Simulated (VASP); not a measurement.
# MgH2: structure and properties in VASP, part 5 of 6

Aim: relax MgH2, then compute properties on the relaxed cell. The start is a cell from a database of measured crystal structures.

VASP 6.6.1; AM05; plane waves and PAW (Mg, H).

So far, gap on the k-mesh (eV): step 2 (full relaxation (AM05)) 3.74; step 6 (density of states (AM05)) 3.62.

## (7) Zone-centre phonons (AM05) (continued)

Parts of OUTCAR (step 7):

```text
   NELECT =       8.0000    total number of electrons

  Total       -0.0148929     -0.0148929     -0.0035074     -0.0000000      0.0000000      0.0000000
  in kB       -0.3950878     -0.3950878     -0.0930460     -0.0000000      0.0000000      0.0000000
  external PRESSURE =      -0.2944072 kB  Pullay stress =       0.0000000 kB

 POSITION                                       TOTAL-FORCE (eV/Angst)
 -----------------------------------------------------------------------------------
      0.00000      0.00000      0.00000         0.000000      0.000000     -0.000000
      2.24081      2.24081      1.50348         0.000000      0.000000     -0.000000
      1.36437      1.36437      0.00000         0.000842      0.000842      0.000000
      0.87643      3.60518      1.50348        -0.000842      0.000842     -0.000000
      3.11724      3.11724      0.00000        -0.000842     -0.000842     -0.000000
      3.60518      0.87643      1.50348         0.000842     -0.000842     -0.000000
 -----------------------------------------------------------------------------------
    total drift:                               -0.000000     -0.000000      0.000000

 MACROSCOPIC STATIC DIELECTRIC TENSOR (including local field effects in DFT)
 ------------------------------------------------------
           4.106120     0.000000     0.000000
           0.000000     4.106120     0.000000
           0.000000     0.000000     4.135419
 ------------------------------------------------------

 PIEZOELECTRIC TENSOR (including local field effects)  for field in x, y, z        (C/m^2)
          XX          YY          ZZ          XY          YZ          ZX
  --------------------------------------------------------------------------------
  x     0.00000     0.00000     0.00000     0.00000     0.00000     0.00000
  y     0.00000     0.00000     0.00000     0.00000     0.00000     0.00000
  z     0.00000     0.00000     0.00000     0.00000     0.00000     0.00000

 BORN EFFECTIVE CHARGES (including local field effects) (in |e|, cummulative output)
 ---------------------------------------------------------------------------------
 ion    1
    1     1.84976     0.12211     0.00000
    2     0.12211     1.84976     0.00000
    3     0.00000     0.00000     1.94292
 ion    2
    1     1.84976    -0.12211     0.00000
    2    -0.12211     1.84976     0.00000
    3     0.00000     0.00000     1.94292
 ion    3
    1    -0.92488    -0.21541     0.00000
    2    -0.21541    -0.92488     0.00000
    3     0.00000     0.00000    -0.97146
 ion    4
    1    -0.92488     0.21541     0.00000
    2     0.21541    -0.92488     0.00000
    3     0.00000     0.00000    -0.97146
 ion    5
    1    -0.92488    -0.21541     0.00000
    2    -0.21541    -0.92488     0.00000
    3     0.00000     0.00000    -0.97146
 ion    6
    1    -0.92488     0.21541     0.00000
    2     0.21541    -0.92488     0.00000
    3     0.00000     0.00000    -0.97146

 Eigenvectors and eigenvalues of the dynamical matrix
 ----------------------------------------------------

   1 f  =   44.558513 THz   279.969393 2PiTHz 1486.312000 cm-1   184.279119 meV
             X         Y         Z           dx          dy          dz
      0.000000  0.000000  0.000000    -0.000000   -0.000000    0.000000
      2.240806  2.240806  1.503482    -0.000000   -0.000000    0.000000
      1.364371  1.364371  0.000000    -0.353553   -0.353553   -0.000000
      0.876435  3.605176  1.503482    -0.353553    0.353553    0.000000
      3.117241  3.117241  0.000000     0.353553    0.353553   -0.000000
      3.605176  0.876435  1.503482     0.353553   -0.353553   -0.000000

   2 f  =   39.539019 THz   248.430985 2PiTHz 1318.879720 cm-1   163.520171 meV
             X         Y         Z           dx          dy          dz
      0.000000  0.000000  0.000000     0.000000   -0.000000   -0.000000
      2.240806  2.240806  1.503482    -0.000000    0.000000    0.000000
      1.364371  1.364371  0.000000    -0.353553   -0.353553   -0.000000
[...]
0.876435  3.605176  1.503482    -0.000000   -0.000000    0.480600
      3.117241  3.117241  0.000000    -0.000000   -0.000000    0.480600
      3.605176  0.876435  1.503482     0.000000    0.000000    0.480600

   9 f  =   22.273909 THz   139.951098 2PiTHz  742.977630 cm-1    92.117444 meV
             X         Y         Z           dx          dy          dz
      0.000000  0.000000  0.000000     0.000000   -0.000000   -0.000000
      2.240806  2.240806  1.503482     0.000000   -0.000000   -0.000000
      1.364371  1.364371  0.000000    -0.353553    0.353553   -0.000000
      0.876435  3.605176  1.503482    -0.353553   -0.353553   -0.000000
      3.117241  3.117241  0.000000     0.353553   -0.353553    0.000000
      3.605176  0.876435  1.503482     0.353553    0.353553   -0.000000

  10 f  =   14.663166 THz    92.131390 2PiTHz  489.110574 cm-1    60.641955 meV
             X         Y         Z           dx          dy          dz
      0.000000  0.000000  0.000000    -0.178133   -0.129622   -0.000000
      2.240806  2.240806  1.503482    -0.141434    0.071234    0.000000
      1.364371  1.364371  0.000000     0.345689   -0.190935   -0.000000
      0.876435  3.605176  1.503482     0.441748    0.334808   -0.000000
      3.117241  3.117241  0.000000     0.345689   -0.190935    0.000000
      3.605176  0.876435  1.503482     0.441748    0.334808   -0.000000

  11 f  =   14.663166 THz    92.131390 2PiTHz  489.110574 cm-1    60.641955 meV
             X         Y         Z           dx          dy          dz
      0.000000  0.000000  0.000000     0.071234    0.141434    0.000000
      2.240806  2.240806  1.503482    -0.129622    0.178133   -0.000000
      1.364371  1.364371  0.000000     0.334808   -0.441748    0.000000
      0.876435  3.605176  1.503482    -0.190935   -0.345689   -0.000000
      3.117241  3.117241  0.000000     0.334808   -0.441748   -0.000000
      3.605176  0.876435  1.503482    -0.190935   -0.345689    0.000000

  12 f  =    8.951635 THz    56.244782 2PiTHz  298.594404 cm-1    37.020971 meV
             X         Y         Z           dx          dy          dz
      0.000000  0.000000  0.000000     0.631641    0.260864   -0.000000
      2.240806  2.240806  1.503482    -0.649561   -0.301677    0.000000
      1.364371  1.364371  0.000000    -0.019055    0.032107   -0.000000
      0.876435  3.605176  1.503482     0.063084    0.068172   -0.000000
      3.117241  3.117241  0.000000    -0.019055    0.032107    0.000000
      3.605176  0.876435  1.503482     0.063084    0.068172   -0.000000

  13 f  =    8.951635 THz    56.244782 2PiTHz  298.594404 cm-1    37.020971 meV
             X         Y         Z           dx          dy          dz
      0.000000  0.000000  0.000000     0.301677   -0.649561    0.000000
      2.240806  2.240806  1.503482    -0.260864    0.631641   -0.000000
      1.364371  1.364371  0.000000    -0.068172    0.063084    0.000000
      0.876435  3.605176  1.503482    -0.032107   -0.019055   -0.000000
      3.117241  3.117241  0.000000    -0.068172    0.063084   -0.000000
      3.605176  0.876435  1.503482    -0.032107   -0.019055    0.000000
    [... 43 further lines ...]
      3.117241  3.117241  0.000000    -0.000000    0.000000    0.137927
      3.605176  0.876435  1.503482    -0.000000    0.000000    0.137927

 MACROSCOPIC STATIC DIELECTRIC TENSOR IONIC CONTRIBUTION
 ------------------------------------------------------
           7.736242     0.000000     0.000000
           0.000000     7.736242     0.000000
           0.000000     0.000000     4.213467
 ------------------------------------------------------

 ELASTIC MODULI CONTR FROM IONIC RELAXATION (kBar)
 Direction    XX          YY          ZZ          XY          YZ          ZX
 --------------------------------------------------------------------------------
 XX         -52.7170     50.0172      6.7430      0.0000      0.0000      0.0000
 YY          50.0172    -52.7170      6.7430     -0.0000     -0.0000     -0.0000
 ZZ           6.7430      6.7430    -33.6820     -0.0000      0.0000      0.0000
 XY           0.0000     -0.0000     -0.0000     -9.5840     -0.0000      0.0000
 YZ           0.0000     -0.0000      0.0000     -0.0000    -61.1444      0.0000
 ZX           0.0000     -0.0000      0.0000      0.0000      0.0000    -61.1470
 --------------------------------------------------------------------------------

 PIEZOELECTRIC TENSOR IONIC CONTR  for field in x, y, z        (C/m^2)
          XX          YY          ZZ          XY          YZ          ZX
  --------------------------------------------------------------------------------
  x     0.00000    -0.00000    -0.00000     0.00000    -0.00000     0.00000
  y     0.00000     0.00000     0.00000     0.00000    -0.00000     0.00000
  z     0.00000    -0.00000     0.00000     0.00000    -0.00000     0.00000

[... 10 parts as in an earlier step ...]

[... 1 further part left out ...]
```

Energies printed during the response cycles are not total energies of the cell.

Numbers from this step:

* bands: 10
* irreducible k points: 24
* pressure of the cell: -0.02944 GPa
* largest force of the cell: 0.001191 eV/Å
* Fermi energy: -0.1643 eV
* valence top at k: 0.2, 0, 0
* conduction bottom at k: 0.4, 0.4, 0.4286
* least direct gap at k: 0.2, 0, 0
* gap on the k-mesh: 3.741 eV
* least direct gap on the k-mesh: 4.628 eV

Electronic dielectric tensor with local fields:

```
4.11 0.00 0.00
0.00 4.11 0.00
0.00 0.00 4.14
```

Ionic part of the static dielectric tensor:

```
7.74 0.00 0.00
0.00 7.74 0.00
0.00 0.00 4.21
```

Born effective charge (e), principal values of the symmetric part by kind of site:

```tsv
atom	atoms with these values	low	middle	high	mean
Mg1	2	1.73	1.94	1.97	1.88
H3	4	-1.14	-0.97	-0.71	-0.94
```

In full for H3:

```
-0.92 -0.22  0.00
-0.22 -0.92  0.00
 0.00  0.00 -0.97
```

Infrared lines, with heights relative to the strongest:

```tsv
position (cm⁻¹)	lines merged	squared mode dipole, relative
181	1	0.0
229	1	0.0
299	2	1.0
489	2	93
743	1	0.0
889	1	100
996	2	0.0
1131	1	0.0
1218	2	96
1319	1	0.0
1486	1	0.0
```

Transverse limit, no LO-TO splitting. The modes at Γ (shares of kinetic energy by element, %):

```tsv
mode	frequency (cm⁻¹)	symmetry	IR	Mg %	H %
1	-0.1	acoustic	3.6e-6	92	8
2	-0.1	acoustic	3.8e-6	92	8
3	-0.1	acoustic	3.8e-6	92	8
4	180.6	Bu	0	98	2
5	229.2	Bg	0	0	100
6	298.6	Eu	0.021	98	2
7	298.6	Eu	0.021	98	2
8	489.1	Eu	1.9	7	93
9	489.1	Eu	1.9	7	93
10	743.0	A2g	0	0	100
11	888.6	A2u	4.1	8	92
12	995.8	Eg	0	0	100
13	995.8	Eg	3.1e-33	0	100
14	1131.1	Bu	0	2	98
15	1218.5	Eu	2.0	2	98
16	1218.5	Eu	2.0	2	98
17	1318.9	A1g	0	0	100
18	1486.3	Bg	0	0	100
```

Displacements in mode 4 (180.6 cm⁻¹), the largest set to 1:
```
Mg1  0.00  0.00  1.00
Mg2  0.00  0.00 -1.00
H3   0.00  0.00 -0.54
H4   0.00  0.00  0.54
H5   0.00  0.00 -0.54
H6   0.00  0.00  0.54
```

Displacements in mode 18 (1486.3 cm⁻¹), the largest set to 1:
```
Mg1  0.00  0.00  0.00
Mg2  0.00  0.00  0.00
H3  -1.00 -1.00  0.00
H4  -1.00  1.00  0.00
H5   1.00  1.00  0.00
H6   1.00 -1.00  0.00
```

The Born charges sum to zero; the printed set may have that rule imposed, so this is no test. Born charges and mode vectors give each infrared mode its dipole; summed over the modes, dipole squared over frequency squared adds 6.56 to the electronic 4.12, for a mean static constant of 10.7. By the characters of their eigenvectors the optical modes sort into (cm⁻¹) Raman active: Bg 229, Eg 996, A1g 1319, Bg 1486; infrared active: Eu 299, Eu 489, A2u 889, Eu 1218; silent: Bu 181, A2g 743, Bu 1131. B labels carry no number here, since it depends on the setting of the axes. With a centre of inversion no mode is active in both.

## (8) Volume scan with AM05

An equation of state needs energies on both sides of the minimum, all on one mesh and cutoff.

Input file INCAR:

```
SYSTEM = MgH2
PREC = Accurate
ENCUT = 400
EDIFF = 1E-06
NELM = 100
ISMEAR = 0
SIGMA = 0.05
LREAL = .FALSE.
ALGO = Normal
GGA = AM
NBANDS = 10
LORBIT = 11
LWAVE = .FALSE.
LCHARG = .FALSE.
KPAR = 4
ISIF = 2
```

Input file POSCAR:

```
MgH2
1.0
    4.3901242500      0.0000000000      0.0000000000
    0.0000000000      4.3901242500      0.0000000000
    0.0000000000      0.0000000000      2.9455795675
Mg H
2 4
Direct
    0.0000000000      0.0000000000      0.0000000000
    0.5000000000      0.5000000000      0.5000000000
    0.3044375503      0.3044375503      0.0000000000
    0.1955624497      0.8044375503      0.5000000000
    0.6955624497      0.6955624497      0.0000000000
    0.8044375503      0.1955624497      0.5000000000
```

Input file KPOINTS:

```
Automatic mesh
0
Gamma
5 5 7
0 0 0
```

The projector-augmented-wave data sets are Mg and H (PBE family, release 64).

The run is started by

```bash
mpirun -np 4 vasp_std
```

Output:

```text
[... set-up lines as in an earlier step ...]
 entering main loop
       N       E                     dE             d eps       ncg     rms          rms(c)
DAV:   1    -0.309462945441E+01   -0.30946E+01   -0.27584E+03   488   0.493E+02
DAV:   2    -0.176075143515E+02   -0.14513E+02   -0.13372E+02   614   0.706E+01
DAV:   3    -0.182671183056E+02   -0.65960E+00   -0.65890E+00   576   0.154E+01
DAV:   4    -0.182697163135E+02   -0.25980E-02   -0.25979E-02   564   0.106E+00
DAV:   5    -0.182697362068E+02   -0.19893E-04   -0.19893E-04   584   0.972E-02    0.616E+00
DAV:   6    -0.174701697845E+02    0.79957E+00   -0.52547E-01   516   0.374E+00    0.323E+00
DAV:   7    -0.171863527931E+02    0.28382E+00   -0.72963E-01   532   0.479E+00    0.461E-01
DAV:   8    -0.171931226643E+02   -0.67699E-02   -0.16644E-02   522   0.863E-01    0.660E-02
DAV:   9    -0.171930740617E+02    0.48603E-04   -0.30349E-04   624   0.113E-01    0.192E-02
DAV:  10    -0.171931034714E+02   -0.29410E-04   -0.54690E-05   514   0.518E-02    0.956E-03
DAV:  11    -0.171931017384E+02    0.17330E-05   -0.46152E-06   538   0.105E-02    0.166E-03
DAV:  12    -0.171931017516E+02   -0.13151E-07   -0.16012E-07   292   0.292E-03
   1 F= -.17193102E+02 E0= -.17193102E+02  d E =-.590587E-16
```

The job ended after 3.4 s (4 MPI ranks of Intel Xeon Platinum 8559C (Emerald Rapids), shared host; peak memory 0.54 GiB; 11 s of CPU time).

OUTCAR, selected parts (step 8):

```text
   ENCUT  =  400.0 eV  29.40 Ry    5.42 a.u.   7.16  7.16  4.80*2*pi/ulx,y,z

   NELECT =       8.0000    total number of electrons

 E-fermi :   0.1092

 k-point     1 :       0.0000    0.0000    0.0000
  band No.  band energies     occupation
      1      -7.0615      2.00000
      2      -1.6950      2.00000
      3      -1.6950      2.00000
      4      -0.5700      2.00000
      5       4.2725      0.00000
      6       5.0778      0.00000
      7       9.2733      0.00000
      8       9.2733      0.00000
      9      10.9685      0.00000
    ...

  Total        1.1107832      1.1107832      1.5935857      0.0000000      0.0000000      0.0000000
  in kB       31.3484094     31.3484094     44.9740117      0.0000000      0.0000000      0.0000000
  external PRESSURE =      35.8902768 kB  Pullay stress =       0.0000000 kB

 POSITION                                       TOTAL-FORCE (eV/Angst)
 -----------------------------------------------------------------------------------
      0.00000      0.00000      0.00000         0.000000     -0.000000      0.000000
      2.19506      2.19506      1.47279         0.000000     -0.000000      0.000000
      1.33652      1.33652      0.00000        -0.012833     -0.012833      0.000000
      0.85854      3.53158      1.47279         0.012833     -0.012833      0.000000
      3.05361      3.05361      0.00000         0.012833      0.012833     -0.000000
      3.53158      0.85854      1.47279        -0.012833      0.012833     -0.000000
 -----------------------------------------------------------------------------------
    total drift:                               -0.000000     -0.000000      0.000000

  FREE ENERGIE OF THE ION-ELECTRON SYSTEM (eV)
  ---------------------------------------------------
  free  energy   TOTEN  =       -17.1931017516 eV

  energy  without entropy=      -17.1931017516  energy(sigma->0) =      -17.19310175

[... 5 parts as in an earlier step ...]

[... 11 further parts left out ...]
```

The scan keeps the cell's shape and the fractional positions fixed.

This step gave:

- free energy (TOTEN): -17.19 eV
- Fermi energy: 0.1092 eV
- pressure: 3.589 GPa
- gap on the k-mesh: 3.835 eV
- least direct gap on the k-mesh: 4.703 eV

The pressure here is 3.59 GPa.

## (9) Volume scan with AM05 (run 2)

INCAR is that of step 8.

POSCAR: that of step 8 with these lines changed.

```diff
@@ -2,5 +2,5 @@
 1.0
-    4.3901242500      0.0000000000      0.0000000000
-    0.0000000000      4.3901242500      0.0000000000
-    0.0000000000      0.0000000000      2.9455795675
+    4.4210416366      0.0000000000      0.0000000000
+    0.0000000000      4.4210416366      0.0000000000
+    0.0000000000      0.0000000000      2.9663237691
 Mg H
```

KPOINTS is that of step 8.

The run is started by

```bash
mpirun -np 4 vasp_std
```

Output:

```text
[... set-up lines as in an earlier step ...]
 entering main loop
       N       E                     dE             d eps       ncg     rms          rms(c)
DAV:   1    -0.246669831583E+01   -0.24667E+01   -0.27367E+03   488   0.492E+02
DAV:   2    -0.177055884481E+02   -0.15239E+02   -0.14839E+02   620   0.710E+01
DAV:   3    -0.182885313548E+02   -0.58294E+00   -0.58224E+00   638   0.152E+01
DAV:   4    -0.182905843021E+02   -0.20529E-02   -0.20528E-02   568   0.951E-01
DAV:   5    -0.182906033209E+02   -0.19019E-04   -0.19019E-04   576   0.939E-02    0.610E+00
DAV:   6    -0.174929994930E+02    0.79760E+00   -0.53485E-01   516   0.375E+00    0.319E+00
DAV:   7    -0.172125508963E+02    0.28045E+00   -0.73494E-01   524   0.477E+00    0.463E-01
DAV:   8    -0.172195019573E+02   -0.69511E-02   -0.16887E-02   522   0.864E-01    0.649E-02
DAV:   9    -0.172194640647E+02    0.37893E-04   -0.31108E-04   630   0.115E-01    0.194E-02
DAV:  10    -0.172194951269E+02   -0.31062E-04   -0.56386E-05   520   0.523E-02    0.959E-03
DAV:  11    -0.172194934081E+02    0.17188E-05   -0.48190E-06   542   0.106E-02    0.175E-03
DAV:  12    -0.172194934165E+02   -0.83683E-08   -0.18378E-07   282   0.307E-03
   1 F= -.17219493E+02 E0= -.17219493E+02  d E =-.146648E-15
```

Elapsed: 3.4 s, on 4 MPI ranks; peak memory 0.53 GiB; 10 s of CPU time.

OUTCAR, selected parts (step 9):

```text
   ENCUT  =  400.0 eV  29.40 Ry    5.42 a.u.   7.21  7.21  4.84*2*pi/ulx,y,z

   NELECT =       8.0000    total number of electrons

 E-fermi :   0.0099

 k-point     1 :       0.0000    0.0000    0.0000
  band No.  band energies     occupation
      1      -7.0482      2.00000
      2      -1.7654      2.00000
      3      -1.7654      2.00000
      4      -0.6650      2.00000
      5       4.2039      0.00000
      6       4.9031      0.00000
      7       9.0712      0.00000
      8       9.0712      0.00000
      9      10.7842      0.00000
    ...

  Total        0.7156361      0.7156361      1.0336969      0.0000000      0.0000000      0.0000000
  in kB       19.7758468     19.7758468     28.5651180      0.0000000      0.0000000      0.0000000
  external PRESSURE =      22.7056039 kB  Pullay stress =       0.0000000 kB

 POSITION                                       TOTAL-FORCE (eV/Angst)
 -----------------------------------------------------------------------------------
      0.00000      0.00000      0.00000         0.000000      0.000000      0.000000
      2.21052      2.21052      1.48316         0.000000      0.000000      0.000000
      1.34593      1.34593      0.00000        -0.007976     -0.007976      0.000000
      0.86459      3.55645      1.48316         0.007976     -0.007976      0.000000
      3.07511      3.07511      0.00000         0.007976      0.007976      0.000000
      3.55645      0.86459      1.48316        -0.007976      0.007976      0.000000
 -----------------------------------------------------------------------------------
    total drift:                               -0.000000     -0.000000      0.000000

  FREE ENERGIE OF THE ION-ELECTRON SYSTEM (eV)
  ---------------------------------------------------
  free  energy   TOTEN  =       -17.2194934165 eV

  energy  without entropy=      -17.2194934165  energy(sigma->0) =      -17.21949342

[... 5 parts as in an earlier step ...]

[... 11 further parts left out ...]
```

This step gave:

| Quantity | Value |
| --- | --- |
| free energy (TOTEN) | -17.22 eV |
| Fermi energy | 0.0099 eV |
| pressure | 2.271 GPa |
| gap on the k-mesh | 3.804 eV |
| least direct gap on the k-mesh | 4.680 eV |

The pressure falls from 3.59 to 2.27 GPa.

The run ends at a pressure of 2.27 GPa, with forces up to 0.011 eV/Å.

[end of part 5 of 6]

[Lines on the potential files, build, host, timing and source positions are cut from VASP's logs without a mark.]

[Logs are printed without paths, hosts, clocks, repeated set-up lines and the standing remarks that a program may print on its own settings, such as how far it seeks lower states.]

[Hosts, paths, dates, database ids (printed as entryN), source tags and the programs' standing remarks are cut or masked in the printed files.]

[A measured line is paired with the nearest computed mode of its activity, which favours agreement.]

[In band tables of VASP the shares of atoms and orbitals are scaled to a sum of 1 inside the atoms' spheres.]
